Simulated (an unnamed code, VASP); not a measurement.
**Cross-check of SnS2 between VASP and the unnamed code**

One calculation is typed for both programs; each brings its own data sets. How far apart do they land? The cell is taken from a series of runs on this material, whose earlier steps may have relaxed, scaled, displaced or heated it; both programs get it as it stands.

Calculated with the unnamed code; plane waves, with VASP 6.6.1 beside it; LDA.

### 1. Set-up

The structure is tetragonal, space group I-42d (No. 122). Conventional cell: a = 5.926 Å, b = 5.926 Å, c = 9.822 Å, α = 90.00°, β = 90.00°, γ = 90.00°. Nearest to Sn lie 4 S at 2.41 Å. Nearest to S lie 2 Sn at 2.41 Å. Farther neighbours and most contacts between anions are not listed.

### 2. The unnamed code: dielectric response, LDA

The unnamed code runs on its PAW soft_1 files.

The response to a field tests empty states and converges slowly with the mesh.

Contents of input.yaml:

```yaml
crystal:
  lattice:
    - [-2.9632485248, 2.9632485248, 4.9111193577]
    - [2.9632485248, -2.9632485248, 4.9111193577]
    - [2.9632485248, 2.9632485248, -4.9111193577]
  atoms:
    - { symbol: Sn, position: [0.75, 0.25, 0.5] }
    - { symbol: Sn, position: [0.0, 0.0, 0.0] }
    - { symbol: S, position: [0.875, 0.880262, 0.505262] }
    - { symbol: S, position: [0.119738, 0.625, 0.994738] }
    - { symbol: S, position: [0.375, 0.369738, 0.494738] }
    - { symbol: S, position: [0.630262, 0.125, 0.005262] }
kpoints:
  mp_grid: { grid: [6, 6, 6] }
hamiltonian:
  xc: lda
  pseudopotentials: { kind: paw, paw: { folder: soft_1 }, xc_functional: pbe }
scf:
  occupations: { method: fixed }
dielectric: {}
```

On the command line:

```console
> dft run input.yaml --threads 2 --pin off --max-ram 73728MiB --backend cuda --events-out ev --progress --plain --runs-dir out --devices 1 --max-vram 13GiB
```

Numbers of over 12 decimals in the logs are rounded to 6 here.

What it wrote:

```text
GPUs: using 1 of 1 available (devices: 1).
Engine: dft, x86_64-unknown-linux-gnu
Pseudopotentials: kind: paw
Pseudopotential: Sn, paw, valence charge 14, recommended cutoff 420 eV (normal), soft_1/Sn.paw
Pseudopotential: S, paw, valence charge 6, recommended cutoff 420 eV (normal), soft_1/S.paw
Functional definition: SPW92
  exchange = slater_x
  correlation = pw_c
device memory: the entry about to start is reckoned to put 2.2 GiB on a device that reports 28.9 GiB free (of which the cap on the GPU budget leaves the run 13.0 GiB)
GPU FFT provider: cuFFT
GPU libraries: cuBLAS 13.8.2, cuFFT 12.4.0, cuSOLVER 12.3.4
Crystal: 6 atoms, lattice volume = 172.495 Å³
Basis set: ecut = 420 eV, 3365 PW (Γ), exchange–correlation on 96×96×96 points (8 copies of the dense FFT grid, shifted against one another)
Bands: 32, of which v1, the nominal top of the filled ones, is band 26 counted from 1 (25 counted from 0)
Symmetry: 8 space group operations
k-points: 112 of 216 (irreducible under 1 space group operation, time reversal used)
Non-local potential: Sn, projectors of the file, l = 0: 2, l = 1: 2, l = 2: 2, l = 3: 1
Non-local potential: S, projectors of the file, l = 0: 2, l = 1: 2, l = 2: 1
PAW form: soft (Blöchl's): semilocal exchange-correlation on the pseudo side does not see the compensation charge
PAW frozen core: Sn, regenerated for the run's functional, and the local potential with it (the file was generated under x = pbe(κ = 0.804, μ = 0.219515), c = pbe(β = 0.066725))
PAW frozen core: S, regenerated for the run's functional, and the local potential with it (the file was generated under x = pbe(κ = 0.804, μ = 0.219515), c = pbe(β = 0.066725))
PAW one-centre angular grid: Sn, 590 points (default); XC on 64 Gauss nodes
PAW one-centre angular grid: S, 110 points (default); XC on 64 Gauss nodes
Initial density: superposition of atomic densities (chi_scale 0.1, normalization cell, long waves kept (reshape's long-wave potential 0.02 eV rms))
Initial wavefunctions: pseudopotential atomic-orbital guess
GPU buffer pool allocated for 110592 grid points (all kernels)
GPU transforms: local potential and band sums: pruned to the plane-wave sphere, on 45×45×45
Functional: x = slater, c = lda
SCF iter   1: F=—  HF=-15239.300202 eV  |F-HF|=—  |Δ(HF+E_count)|=         —  Δρ=2.84e-2  dr2=1.44e0  ethr=3.10e-3  ⟨swp⟩=5.1  Hψ=14981  notcnv=0  defer=251
preconditioner: auto → Resta (q_TF=auto, 2.234 Å⁻¹)  ε∞=4.2  [insulator: Δε(μ)=1.842 eV  Ē_g=8.958 eV  n_scr=34 (ndim 8)  ℏωp=16.0 eV  f_vac=0.012  ε∞_Penn≈4.2]
SCF iter   2: F=—  HF=-15238.914165 eV  |F-HF|=—  |Δ(HF+E_count)|=   3.86e-1  Δρ=1.51e-2  dr2=3.87e-1  ethr=2.76e-3  ⟨swp⟩=2.0  Hψ=4686  notcnv=0  defer=415
SCF iter   3: F=—  HF=-15238.807360 eV  |F-HF|=—  |Δ(HF+E_count)|=   1.07e-1  Δρ=2.39e-3  dr2=1.36e-2  ethr=7.44e-4  ⟨swp⟩=2.8  Hψ=5063  notcnv=0  defer=448
SCF iter   4: F=—  HF=-15238.806524 eV  |F-HF|=—  |Δ(HF+E_count)|=   8.36e-4  Δρ=7.78e-4  dr2=1.20e-3  ethr=2.62e-5  ⟨swp⟩=2.9  Hψ=5673  notcnv=0  defer=448
SCF iter   5: F=—  HF=-15238.806927 eV  |F-HF|=—  |Δ(HF+E_count)|=   4.02e-4  Δρ=2.72e-4  dr2=1.22e-4  ethr=2.30e-6  ⟨swp⟩=2.0  Hψ=6557  notcnv=0  defer=448
SCF iter   6: F=—  HF=-15238.806917 eV  |F-HF|=—  |Δ(HF+E_count)|=   1.01e-5  Δρ=7.58e-5  dr2=1.43e-5  ethr=2.34e-7  ⟨swp⟩=2.0  Hψ=5944  notcnv=0  defer=448
SCF iter   7: F=—  HF=-15238.806921 eV  |F-HF|=—  |Δ(HF+E_count)|=   4.28e-6  Δρ=2.16e-5  dr2=1.10e-6  ethr=2.75e-8  ⟨swp⟩=2.5  Hψ=6167  notcnv=0  defer=262
SCF iter   8: F=—  HF=-15238.806998 eV  |F-HF|=—  |Δ(HF+E_count)|=   7.70e-5  Δρ=3.90e-6  dr2=3.13e-8  ethr=2.12e-9  ⟨swp⟩=2.0  Hψ=6437  notcnv=0  defer=170
SCF iter   9: F=—  HF=-15238.806998 eV  |F-HF|=—  |Δ(HF+E_count)|=   1.26e-8  Δρ=6.07e-7  dr2=8.91e-10  ethr=6.02e-11  ⟨swp⟩=2.2  Hψ=4902  notcnv=0  defer=170
SCF iter  10: F=-15238.806998 eV  HF=-15238.806998 eV  |F-HF|=1.09e-11  |Δ(HF+E_count)|=  4.89e-10  Δρ=1.22e-7  dr2=3.88e-11  ethr=1.00e-12  ⟨swp⟩=13.2  Hψ=16935  notcnv=0
SCF 1 converged in 10 iterations: F = -15238.806998 eV  dr2 = 3.88e-11
  greatest PAW one-centre occupation: 0.993 electrons in one spin orbital (limit 2), on the Sn atom at site 1 (counted from 0), in its partial waves of l = 2
the response reads at least the filled bands of the reference SCF and the lowest empty band at each k-point, and that SCF's band table does not vouch for those bands. The notice of the band table in this run's record says why
device memory: the entry about to start is reckoned to put 0.8 GiB on a device that reports 27.9 GiB free (of which the cap on the GPU budget leaves the run 12.8 GiB)
NSCF: frozen V_eff on 1 k-points
device memory: the entry about to start is reckoned to put 0.8 GiB on a device that reports 27.9 GiB free (of which the cap on the GPU budget leaves the run 12.8 GiB)
NSCF: frozen V_eff on 1 k-points
device memory: the entry about to start is reckoned to put 0.8 GiB on a device that reports 27.9 GiB free (of which the cap on the GPU budget leaves the run 12.8 GiB)
NSCF: frozen V_eff on 1 k-points
device memory: the entry about to start is reckoned to put 0.8 GiB on a device that reports 28.9 GiB free (of which the cap on the GPU budget leaves the run 12.8 GiB)
NSCF: frozen V_eff on 1 k-points
device memory: the entry about to start is reckoned to put 0.1 GiB (of the 0.3 GiB reckoned in all, the device holds 0.2 GiB already) on a device that reports 28.9 GiB free (of which the cap on the GPU budget leaves the run 12.8 GiB)
device memory: the entry about to start is reckoned to put 2.4 GiB (of the 2.6 GiB reckoned in all, the device holds 0.2 GiB already) on a device that reports 28.9 GiB free (of which the cap on the GPU budget leaves the run 12.8 GiB)
DFPT response loops at Γ: preconditioner auto → Resta (q_TF=auto, 2.234 Å⁻¹)  ε∞=5.9 (no band partly filled); β = 1.00, the filter's whole step (`scf.mixing.beta` (0.50) is not read by the response loops at its default; to damp them type it under 1.00, their step now; it binds the ground state too); Broyden in place of MSR1
── the response to a field inside a basis, on 6×6×6 k-points: an SCF that follows is theirs, and a resumed run solves both again ──
device memory: the entry about to start is reckoned to put 0.4 GiB on a device that reports 43.8 GiB free (of which the cap on the GPU budget leaves the run 12.8 GiB)
GPU FFT provider: cuFFT
GPU libraries: cuBLAS 13.8.2, cuFFT 12.4.0, cuSOLVER 12.3.4
Bands: 27, of which v1, the nominal top of the filled ones, is band 26 counted from 1 (25 counted from 0)
k-points: 28 of 216 (time reversal used)
Initial density: handed on by an earlier stage of this run
Initial wavefunctions: pseudopotential atomic-orbital guess (no wavefunctions were taken with the density)
GPU buffer pool allocated for 110592 grid points (all kernels)
GPU transforms: band sums: pruned to the plane-wave sphere, on 45×45×45
Eigensolver: Dense (28 Hₖ)
SCF iter   1: F=—  HF=-15238.750013 eV  |F-HF|=—  |Δ(HF+E_count)|=         —  Δρ=1.39e-4  dr2=1.09e-5  ethr=1.00e-1
preconditioner: auto → Resta (q_TF=auto, 2.234 Å⁻¹)  ε∞=5.8  [insulator: Δε(μ)=1.936 eV  Ē_g=7.269 eV  n_scr=34 (ndim 8)  ℏωp=16.0 eV  f_vac=0.043  ε∞_Penn≈5.8]
SCF iter   2: F=—  HF=-15238.750015 eV  |F-HF|=—  |Δ(HF+E_count)|=   1.92e-6  Δρ=7.45e-5  dr2=3.70e-6  ethr=2.09e-8
SCF iter   3: F=—  HF=-15238.750016 eV  |F-HF|=—  |Δ(HF+E_count)|=   8.48e-7  Δρ=6.61e-6  dr2=1.21e-7  ethr=7.11e-9
SCF iter   4: F=-15238.750016 eV  HF=-15238.750016 eV  |F-HF|=3.38e-9  |Δ(HF+E_count)|=   1.11e-8  Δρ=2.13e-6  dr2=9.81e-9  ethr=2.33e-10
SCF 1 converged in 4 iterations: F = -15238.750016 eV  dr2 = 9.81e-9
device memory: the entry about to start is reckoned to put 0.1 GiB (of the 0.2 GiB reckoned in all, the device holds 0.1 GiB already) on a device that reports 37.7 GiB free (of which the cap on the GPU budget leaves the run 12.7 GiB)
device memory: the entry about to start is reckoned to put 2.2 GiB on a device that reports 38.1 GiB free (of which the cap on the GPU budget leaves the run 12.6 GiB)
DFPT response loops at Γ: preconditioner auto → Resta (q_TF=auto, 2.234 Å⁻¹)  ε∞=5.6 (no band partly filled); β = 1.00, the filter's whole step (`scf.mixing.beta` (0.50) is not read by the response loops at its default; to damp them type it under 1.00, their step now; it binds the ground state too); Broyden in place of MSR1
SCF converged after 10 iterations
Free energy (F): -15238.806998 eV
Harris-Foulkes:  -15238.806998 eV  (|F-HF|=1.09e-11)
Internal energy: -15238.806998 eV  (E = F + TS)
E sigma→0 (E₀):  -15238.806998 eV
Fermi energy:    3.549811 eV
--- Per-component energies (eV) ---
  E_band       = -387.634501
  E_kinetic    = 756.806816
  E_local      = -3917.705048  (includes V_loc(G=0)·N_el)
  E_nonlocal   = 442.928680
  E_hartree    = 1757.695081
  E_xc         = -597.799495
  E_vxc        = -487.825630  (∫ρ·V_xc dr)
  E_paw        = -10761.955606  (= ΣΔE_a)
  E_vpaw       = -697.230236  (= ΣTr[D̂ρ^β])
  E_aug_tail   = 0.000562  (compensation charges beyond the density's cutoff)
  E_ewald      = -2920.240559
  E_core_change = 1.462573  (= ΣΔE_core)
  E_smearing   = -0.000000  (= −TS)
  E_closure    = -0.000000  (closes the sum)
  Σ components = -15238.806998   (vs F -15238.806998, Δ=0.00e0)
--- Band table (eV; the first three rows and the last of 112) ---
  k-point 0: bands = [... 22 lower, 2.1498, 3.2845, 3.2845, 3.5498, 5.2631, 6.4727, 6.7025, 8.6521, ... 2 higher]
  k-point 1: bands = [... 22 lower, 2.3395, 2.8861, 3.2471, 3.3331, 5.7540, 6.5155, 7.1337, 8.3873, ... 2 higher]
  k-point 2: bands = [... 22 lower, 2.7066, 2.9044, 3.1253, 3.2751, 6.0385, 6.3088, 7.5892, 8.1974, ... 2 higher]
  k-point 111: bands = [... 22 lower, 2.0805, 2.0805, 3.1744, 3.1744, 6.0710, 6.0710, 6.8145, 6.8145, ... 2 higher]
--- Dielectric response (ions clamped): 3 representative field directions + reference, inside a basis on a mesh of 216 k-points (Σ response iterations 18) ---
  ε∞ (high-frequency dielectric tensor):
        5.612000     0.000000    -0.000000
        0.000000     5.612000     0.000000
       -0.000000     0.000000     6.040363
  Born effective charges Z* (e; rows j = field, columns β = displacement):
    site 0:
         3.00432    1.18275    0.00000
        -1.18275    3.00432    0.00000
        -0.00000    0.00000    3.40469
    site 1:
         3.00432   -1.18275   -0.00000
         1.18275    3.00432    0.00000
        -0.00000   -0.00000    3.40469
    site 2:
        -1.00442    0.00000    0.00000
         0.00000   -1.99990    0.77588
        -0.00000    0.82999   -1.70234
    site 3:
        -1.99990   -0.00000   -0.77588
        -0.00000   -1.00442   -0.00000
        -0.82999   -0.00000   -1.70234
    site 4:
        -1.00442    0.00000   -0.00000
         0.00000   -1.99990   -0.77588
        -0.00000   -0.82999   -1.70234
    site 5:
        -1.99990    0.00000    0.77588
         0.00000   -1.00442   -0.00000
         0.82999   -0.00000   -1.70234
  Z* charge neutrality: 1.225e-2 e pre-enforcement
  solved inside a basis spanned on kpoints, on 6×6×6 k-points, its susceptibility summed on 10×10×10: ε∞ is read to err by 2.4e-2, Z* by 2.1e-2 e (field_mesh: kpoints solves on kpoints); Z* is corrected for what the basis lacks
```

Elapsed: 77 s, on 1 × NVIDIA H100 80GB HBM3 (shared by up to 6 runs) with 2 threads of AMD EPYC 7R13 (Zen 3), shared host; peak memory 2.9 GiB.

(Continued in part 2 of 2.)

[Lines on the potential files, build, host, timing and source positions are cut from VASP's logs without a mark.]

[Logs are printed without paths, hosts, clocks, repeated set-up lines and the standing remarks that a program may print on its own settings, such as how far it seeks lower states.]

[Hosts, paths, dates, database ids (printed as entryN), source tags and the programs' standing remarks are cut or masked in the printed files.]

[VASP runs that did not converge can be left out without a line of their own.]
